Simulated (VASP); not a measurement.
# K3Cd (Fm-3m) in VASP: further runs

The runs below take K3Cd through single point, with PBEsol.

All numbers are computed with VASP 6.6.1; they aren't measurements. Logs are shortened: lines on timing, memory, paths and dates and some standing lists are left out, and cuts for length are marked.

**1. The cell of the first run**

Symmetry: Fm-3m, No. 225, cubic system. The conventional cell has a = 8.902 Å, b = 8.902 Å, c = 8.902 Å, α = 90.00°, β = 90.00°, γ = 90.00°. K (site symmetry -43m) has 10 K at 3.85 to 4.45 Å and 4 Cd at 3.85 Å within 5.1 Å. K (site symmetry m-3m) has 8 K at 3.85 Å and 6 Cd at 4.45 Å within 5.1 Å. Within 5.1 Å of Cd (site symmetry m-3m) lie 14 K at 3.85 to 4.45 Å.

**2. Single point, PBEsol**

File INCAR:

```
SYSTEM = K3Cd
PREC = Accurate
ENCUT = 520
EDIFF = 1E-6
ISMEAR = -1
SIGMA = 0.05
LREAL = .False.
LASPH = .True.
NELM = 100
ALGO = Normal
ISIF = 2
LWAVE = .False.
LCHARG = .True.
GGA = PS
LELF = .True.
LVHAR = .True.
NBANDS = 28
```

File KPOINTS:

```
Automatic mesh
0
Gamma
  5 5 5
  0 0 0
```

File POSCAR:

```
K3Cd
1.0
    0.0000000000      4.4512325240      4.4512325240
    4.4512325240      0.0000000000      4.4512325240
    4.4512325240      4.4512325240      0.0000000000
K Cd
3 1
Direct
    0.2500000000      0.2500000000      0.2500000000
    0.7500000000      0.7500000000      0.7500000000
    0.5000000000      0.5000000000      0.5000000000
    0.0000000000      0.0000000000      0.0000000000
```

Potentials or basis: VASP PAW PBE potentials, release 64 (K_sv, Cd).

Started as:

```
cat potpaw_PBE.64/K_sv/POTCAR potpaw_PBE.64/Cd/POTCAR > POTCAR
mpirun -np 1 vasp_std > vasp.out
```

OUTCAR:

```text
SYSTEM = K3Cd
   PREC = Accurate
   ENCUT = 520
   EDIFF = 1E-6
   ISMEAR = -1
   LREAL = .False.
   LASPH = .True.
   NELM = 100
   ISIF = 2
   GGA = PS

 ion  position               nearest neighbor table
   1  0.250  0.250  0.250-
   2  0.750  0.750  0.750-
   3  0.500  0.500  0.500-
   4  0.000  0.000  0.000-

  LATTYP: Found a face centered cubic cell.
 ALAT       =     8.9024650480

  Lattice vectors:

 A1 = (   0.0000000000,   4.4512325240,   4.4512325240)
 A2 = (   4.4512325240,   0.0000000000,   4.4512325240)
 A3 = (   4.4512325240,   4.4512325240,   0.0000000000)

Analysis of symmetry for initial positions (statically):
=====================================================================
 Subroutine PRICEL returns:
 Original cell was already a primitive cell.

 Routine SETGRP: Setting up the symmetry group for a
 face centered cubic supercell.

 Subroutine GETGRP returns: Found 48 space group operations
 (whereof 48 operations were pure point group operations)
 out of a pool of 48 trial point group operations.

The static configuration has the point symmetry O_h .

Analysis of symmetry for dynamics (positions and initial velocities):
=====================================================================
 Subroutine PRICEL returns:
 Original cell was already a primitive cell.

 Routine SETGRP: Setting up the symmetry group for a
 face centered cubic supercell.

 Subroutine GETGRP returns: Found 48 space group operations
 (whereof 48 operations were pure point group operations)
 out of a pool of 48 trial point group operations.

The dynamic configuration has the point symmetry O_h .

 Subroutine INISYM returns: Found 48 space group operations
 (whereof 48 operations are pure point group operations),
 and found     1 'primitive' translations

----------------------------------------------------------------------------------------

                                     Primitive cell

  volume of cell :     176.3887

  direct lattice vectors                    reciprocal lattice vectors
     0.000000000  4.451232524  4.451232524    -0.112328439  0.112328439  0.112328439
     4.451232524  0.000000000  4.451232524     0.112328439 -0.112328439  0.112328439
     4.451232524  4.451232524  0.000000000     0.112328439  0.112328439 -0.112328439

  length of vectors
     6.294993405  6.294993405  6.294993405     0.194558563  0.194558563  0.194558563

  position of ions in fractional coordinates (direct lattice)
     0.250000000  0.250000000  0.250000000
     0.750000000  0.750000000  0.750000000
     0.500000000  0.500000000  0.500000000
     0.000000000  0.000000000  0.000000000

  ion indices of the primitive-cell ions
   primitive index   ion index
                 1           1
                 2           2
                 3           3
                 4           4

----------------------------------------------------------------------------------------

 KPOINTS: Automatic mesh

Automatic generation of k-mesh.
 Grid dimensions read from file:
 generate k-points for:    5    5    5

 Generating k-lattice:

  Cartesian coordinates                     Fractional coordinates (reciprocal lattice)
    -0.022465688  0.022465688  0.022465688     0.200000000  0.000000000  0.000000000
     0.022465688 -0.022465688  0.022465688     0.000000000  0.200000000  0.000000000
     0.022465688  0.022465688 -0.022465688     0.000000000  0.000000000  0.200000000

  Length of vectors
     0.038911713  0.038911713  0.038911713

  Shift w.r.t. Gamma in fractional coordinates (k-lattice)
     0.000000000  0.000000000  0.000000000

 Subroutine IBZKPT returns following result:
 ===========================================

 Found     10 irreducible k-points:

 Following reciprocal coordinates:
            Coordinates               Weight
  0.000000  0.000000  0.000000      1.000000
  0.200000  0.000000  0.000000      8.000000
  0.400000  0.000000  0.000000      8.000000
  0.200000  0.200000  0.000000      6.000000
  0.400000  0.200000  0.000000     24.000000
 -0.400000  0.200000  0.000000     24.000000
 -0.200000  0.200000  0.000000     12.000000
  0.400000  0.400000  0.000000      6.000000
 -0.400000  0.400000  0.000000     12.000000
 -0.400000  0.400000  0.200000     24.000000
   k-points           NKPTS =     10   k-points in BZ     NKDIM =     10   number of bands    NBANDS=     28
   number of dos      NEDOS =    301   number of ions     NIONS =      4
   total plane-waves  NPLWV = 110592
   dimension x,y,z NGX =    48 NGY =   48 NGZ =   48
   dimension x,y,z NGXF=    96 NGYF=   96 NGZF=   96
   ions per type =               3   1
   NGX,Y,Z   is equivalent  to a cutoff of  12.68, 12.68, 12.68 a.u.
   NGXF,Y,Z  is equivalent  to a cutoff of  25.35, 25.35, 25.35 a.u.
 SYSTEM =  K3Cd
   PREC   = accura    normal or accurate (medium, high low for compatibility)
   ISTART =      0    job   : 0-new  1-cont  2-samecut
   ICHARG =      2    charge: 1-file 2-atom 10-const
   ISPIN  =      1    spin polarized calculation?
   LNONCOLLINEAR =      F non collinear calculations
   LSORBIT =      F    spin-orbit coupling
   LASPH  =      T    aspherical Exc in radial PAW
   ENCUT  =  520.0 eV  38.22 Ry    6.18 a.u.  11.70 11.70 11.70*2*pi/ulx,y,z
   NELM   =    100;   NELMIN=  2; NELMDL= -5     # of ELM steps
   EDIFF  = 0.1E-05   stopping-criterion for ELM
   LREAL  =      F    real-space projection
[... 7 lines left out ...]
   TEBEG  =    0.0;   TEEND  =   0.0 temperature during run
   PSTRESS=    0.0 pullay stress
   NELECT =      39.0000    total number of electrons
   NUPDOWN=      -1.0000    fix difference up-down
   EMIN   =  10.00;   EMAX   =-10.00  energy-range for DOS
   EFERMI =   0.00;   METHOD = LEGACY
   ISMEAR =    -1;   SIGMA  =   0.05  broadening in eV -4-tet -1-fermi 0-gaus
   EFERMI_NEDOS =   21; number of points for ismear=-14 and -15
   IALGO  =     38    algorithm
   IMIX   =      4    mixing-type and parameters
     AMIX     =   0.40;   BMIX     =  1.00
     AMIX_MAG =   1.60;   BMIX_MAG =  1.00
  volume/ion in A,a.u.               =      44.10       297.58
  Fermi-wavevector in a.u.,A,eV,Ry     =   0.989934  1.870703 13.333283  0.979969
  Thomas-Fermi vector in A             =   2.121568
   LORBIT       =      0    0 simple, 1 ext, 2 COOP (PROOUT), +10 PAW based schemes
   GGA     = PS    functional components
   LHFCALC =     F    Hartree Fock is set to
   AEXX    =    0.0000 exact exchange contribution
   IVDW    =     0    specifies the selected vdW correction
   LEPSILON=     F    determine dielectric tensor
   LRPA    =     F    only Hartree local field effects (RPA)
 non-spin polarized calculation
  energy-cutoff  :      520.00
  volume of cell :      176.39
 maximum number of plane-waves:      4777
   NGX = 23   NGY = 23   NGZ = 23

 number of electron      38.9999997 magnetization

 Free energy of the ion-electron system (eV)
  ---------------------------------------------------
  ext. energy  EPLUGINS =         0.00000000
  ---------------------------------------------------
  free energy    TOTEN  =        -4.30341135 eV

  energy without entropy =       -4.28615377  energy(sigma->0) =       -4.29478256

 E-fermi :   0.8046     XC(G=0):  -7.2876

 val. band max:        0.6719827986   @ k =  -0.4000   0.2000   0.0000
 cond. band min:       0.8813417117   @ k =  -0.4000   0.4000   0.2000
 fundamental gap:      0.2093589131
 Fermi energy:         0.8046347150

 k-point     1 :       0.0000    0.0000    0.0000
  band No.  band energies     occupation
      1     -31.2606      2.00000
      2     -30.7880      2.00000
      3     -30.7804      2.00000
      4     -14.8375      2.00000
      5     -14.8375      2.00000
      6     -14.8375      2.00000
[... 20 lines left out ...]
     27       3.3136      0.00000
     28       5.3936      0.00000

 k-point     2 :       0.2000    0.0000    0.0000
  band No.  band energies     occupation
      1     -31.2603      2.00000
      2     -30.7875      2.00000
      3     -30.7813      2.00000
      4     -14.8404      2.00000
      5     -14.8404      2.00000
      6     -14.8390      2.00000
[... 20 lines left out ...]
     27       3.6067      0.00000
     28       4.6648      0.00000

 k-point     3 :       0.4000    0.0000    0.0000
  band No.  band energies     occupation
      1     -31.2598      2.00000
      2     -30.7859      2.00000
      3     -30.7834      2.00000
      4     -14.8450      2.00000
      5     -14.8450      2.00000
      6     -14.8402      2.00000
[... 20 lines left out ...]
     27       3.7917      0.00000
     28       5.2278      0.00000

 k-point     4 :       0.2000    0.2000    0.0000
  band No.  band energies     occupation
      1     -31.2602      2.00000
      2     -30.7874      2.00000
      3     -30.7814      2.00000
      4     -14.8442      2.00000
      5     -14.8442      2.00000
      6     -14.8341      2.00000
[... 20 lines left out ...]
     27       3.7040      0.00000
     28       5.1680      0.00000

 k-point     5 :       0.4000    0.2000    0.0000
  band No.  band energies     occupation
      1     -31.2597      2.00000
      2     -30.7864      2.00000
      3     -30.7829      2.00000
      4     -14.8491      2.00000
      5     -14.8479      2.00000
      6     -14.8348      2.00000
[... 20 lines left out ...]
     27       4.2028      0.00000
     28       4.9371      0.00000

 k-point     6 :      -0.4000    0.2000    0.0000
  band No.  band energies     occupation
      1     -31.2595      2.00000
      2     -30.7850      2.00000
      3     -30.7845      2.00000
      4     -14.8484      2.00000
      5     -14.8459      2.00000
      6     -14.8406      2.00000
[... 20 lines left out ...]
     27       4.1950      0.00000
     28       4.5432      0.00000

 k-point     7 :      -0.2000    0.2000    0.0000
  band No.  band energies     occupation
      1     -31.2599      2.00000
      2     -30.7867      2.00000
      3     -30.7825      2.00000
      4     -14.8444      2.00000
      5     -14.8431      2.00000
      6     -14.8407      2.00000
[... 20 lines left out ...]
     27       4.2094      0.00000
     28       4.6028      0.00000

 k-point     8 :       0.4000    0.4000    0.0000
  band No.  band energies     occupation
      1     -31.2595      2.00000
      2     -30.7865      2.00000
      3     -30.7831      2.00000
      4     -14.8549      2.00000
      5     -14.8549      2.00000
      6     -14.8274      2.00000
[... 20 lines left out ...]
     27       4.8425      0.00000
     28       4.8427      0.00000

 k-point     9 :      -0.4000    0.4000    0.0000
  band No.  band energies     occupation
      1     -31.2594      2.00000
      2     -30.7858      2.00000
      3     -30.7839      2.00000
      4     -14.8545      2.00000
      5     -14.8534      2.00000
      6     -14.8312      2.00000
[... 20 lines left out ...]
     27       4.4774      0.00000
     28       4.7764      0.00000

 k-point    10 :      -0.4000    0.4000    0.2000
  band No.  band energies     occupation
      1     -31.2594      2.00000
      2     -30.7855      2.00000
      3     -30.7841      2.00000
      4     -14.8550      2.00000
      5     -14.8454      2.00000
      6     -14.8372      2.00000
[... 20 lines left out ...]
     27       4.4914      0.00000
     28       4.8229      0.00000

------------------------ aborting loop because EDIFF is reached ----------------------------------------

  FORCE on cell =-STRESS in cart. coord.  units (eV):
  Direction    XX          YY          ZZ          XY          YZ          ZX
  --------------------------------------------------------------------------------------
  -------------------------------------------------------------------------------------
  Total        0.5910494      0.5910494      0.5910494      0.0000000     -0.0000000      0.0000000
  in kB        5.3686306      5.3686306      5.3686306      0.0000000     -0.0000000      0.0000000
  external PRESSURE =       5.3686306 kB  Pullay stress =       0.0000000 kB

 VOLUME and BASIS-vectors are now :
 -----------------------------------------------------------------------------
  energy-cutoff  :      520.00
  volume of cell :      176.39
      direct lattice vectors                 reciprocal lattice vectors
     0.000000000  4.451232524  4.451232524    -0.112328439  0.112328439  0.112328439
     4.451232524  0.000000000  4.451232524     0.112328439 -0.112328439  0.112328439
     4.451232524  4.451232524  0.000000000     0.112328439  0.112328439 -0.112328439

 POSITION                                       TOTAL-FORCE (eV/Angst)
 -----------------------------------------------------------------------------------
      2.22562      2.22562      2.22562        -0.000000     -0.000000     -0.000000
      6.67685      6.67685      6.67685         0.000000      0.000000      0.000000
      4.45123      4.45123      4.45123         0.000000      0.000000      0.000000
      0.00000      0.00000      0.00000         0.000000      0.000000      0.000000
 -----------------------------------------------------------------------------------
    total drift:                               -0.000000     -0.000000     -0.000000

  FREE ENERGIE OF THE ION-ELECTRON SYSTEM (eV)
  ---------------------------------------------------
  free  energy   TOTEN  =        -4.3034113504 eV

  energy  without entropy=       -4.2861537723  energy(sigma->0) =       -4.29478256
```

Run time: 60 s. Hardware: 1 thread of AMD EPYC 7R43 (Zen 3), shared host; peak memory 0.29 GiB.

Results:

| Quantity | Value |
| --- | --- |
| Free energy | -4.3034 eV |
| Pressure | 0.5 GPa |
| Band gap on the k mesh | zero (an odd number of electrons rules out a gap without spin polarisation) |

Levels at points of the mesh, in eV from the Fermi level:
```
           k point  band 16  band 17  band 18  band 19  band 20  band 21  band 22  band 23
(0.00, 0.00, 0.00)    -8.58    -8.58    -4.16     0.80     0.80     0.80     1.17     2.03
```

Caveat: the PAW data sets were made with another functional, which shifts forces and pressure a little.

**3. Single point, PBEsol**

This run uses another cell than the first one, of 45.32 Å³/atom.

Edit INCAR of step 2 so:

```diff
@@ -8,3 +8,3 @@
 LASPH = .True.
-NELM = 100
+NELM = 80
 ALGO = Normal
```

File KPOINTS:

```
regular mesh
0
Gamma
  5 5 5
  0 0 0
```

File POSCAR:

```
K3Cd
1.0
    0.0000000000      4.4920718008      4.4920718008
    4.4920718008      0.0000000000      4.4920718008
    4.4920718008      4.4920718008      0.0000000000
K Cd
3 1
Direct
    0.2500000000      0.2500000000      0.2500000000
    0.7500000000      0.7500000000      0.7500000000
    0.5000000000      0.5000000000      0.5000000000
    0.0000000000      0.0000000000      0.0000000000
```

Potentials or basis: VASP PAW PBE potentials, release 64 (K_sv, Cd).

Started as:

```
cat potpaw_PBE.64/K_sv/POTCAR potpaw_PBE.64/Cd/POTCAR > POTCAR
mpirun -np 1 vasp_std > vasp.out
```

OUTCAR:

```text
SYSTEM = K3Cd
   PREC = Accurate
   ENCUT = 520
   EDIFF = 1E-6
   ISMEAR = -1
   LREAL = .False.
   LASPH = .True.
   NELM = 80
   ISIF = 2
   GGA = PS

 ion  position               nearest neighbor table
   1  0.250  0.250  0.250-
   2  0.750  0.750  0.750-
   3  0.500  0.500  0.500-
   4  0.000  0.000  0.000-

  LATTYP: Found a face centered cubic cell.
 ALAT       =     8.9841436016

  Lattice vectors:
[... 485 lines left out ...]

  FORCE on cell =-STRESS in cart. coord.  units (eV):
  Direction    XX          YY          ZZ          XY          YZ          ZX
  --------------------------------------------------------------------------------------
  -------------------------------------------------------------------------------------
  Total        0.3700507      0.3700507      0.3700507      0.0000000      0.0000000      0.0000000
  in kB        3.2704068      3.2704068      3.2704068      0.0000000      0.0000000      0.0000000
  external PRESSURE =       3.2704068 kB  Pullay stress =       0.0000000 kB

 VOLUME and BASIS-vectors are now :
 -----------------------------------------------------------------------------
  energy-cutoff  :      520.00
  volume of cell :      181.29
      direct lattice vectors                 reciprocal lattice vectors
     0.000000000  4.492071801  4.492071801    -0.111307215  0.111307215  0.111307215
     4.492071801  0.000000000  4.492071801     0.111307215 -0.111307215  0.111307215
     4.492071801  4.492071801  0.000000000     0.111307215  0.111307215 -0.111307215

 POSITION                                       TOTAL-FORCE (eV/Angst)
 -----------------------------------------------------------------------------------
      2.24604      2.24604      2.24604         0.000000     -0.000000      0.000000
      6.73811      6.73811      6.73811         0.000000      0.000000     -0.000000
      4.49207      4.49207      4.49207        -0.000000     -0.000000     -0.000000
      0.00000      0.00000      0.00000        -0.000000     -0.000000     -0.000000
 -----------------------------------------------------------------------------------
    total drift:                               -0.000000     -0.000000     -0.000000

  FREE ENERGIE OF THE ION-ELECTRON SYSTEM (eV)
  ---------------------------------------------------
  free  energy   TOTEN  =        -4.3170754874 eV

  energy  without entropy=       -4.2992390794  energy(sigma->0) =       -4.30815728
```

It took 62 s on 1 thread of AMD EPYC 7R43 (Zen 3), shared host; peak memory 0.29 GiB.

What came out:

```yaml
Free_energy: -4.3171 eV
Pressure: 0.3 GPa
Band_gap_on_the_k_mesh: zero (an odd number of electrons rules out a gap without spin polarisation)
```

Levels at points of the mesh, in eV from the Fermi level:
```tsv
k point	band 15	band 16	band 17	band 18	band 19	band 20	band 21	band 22	band 23	band 24
(0.00, 0.00, 0.00)	-8.57	-8.56	-8.56	-4.11	0.81	0.81	0.81	1.08	2.05	2.05
```

Caveat: the PAW data sets were made with another functional, which shifts forces and pressure a little.

The gap in the log of VASP goes by the Fermi energy; the results here count the filled bands.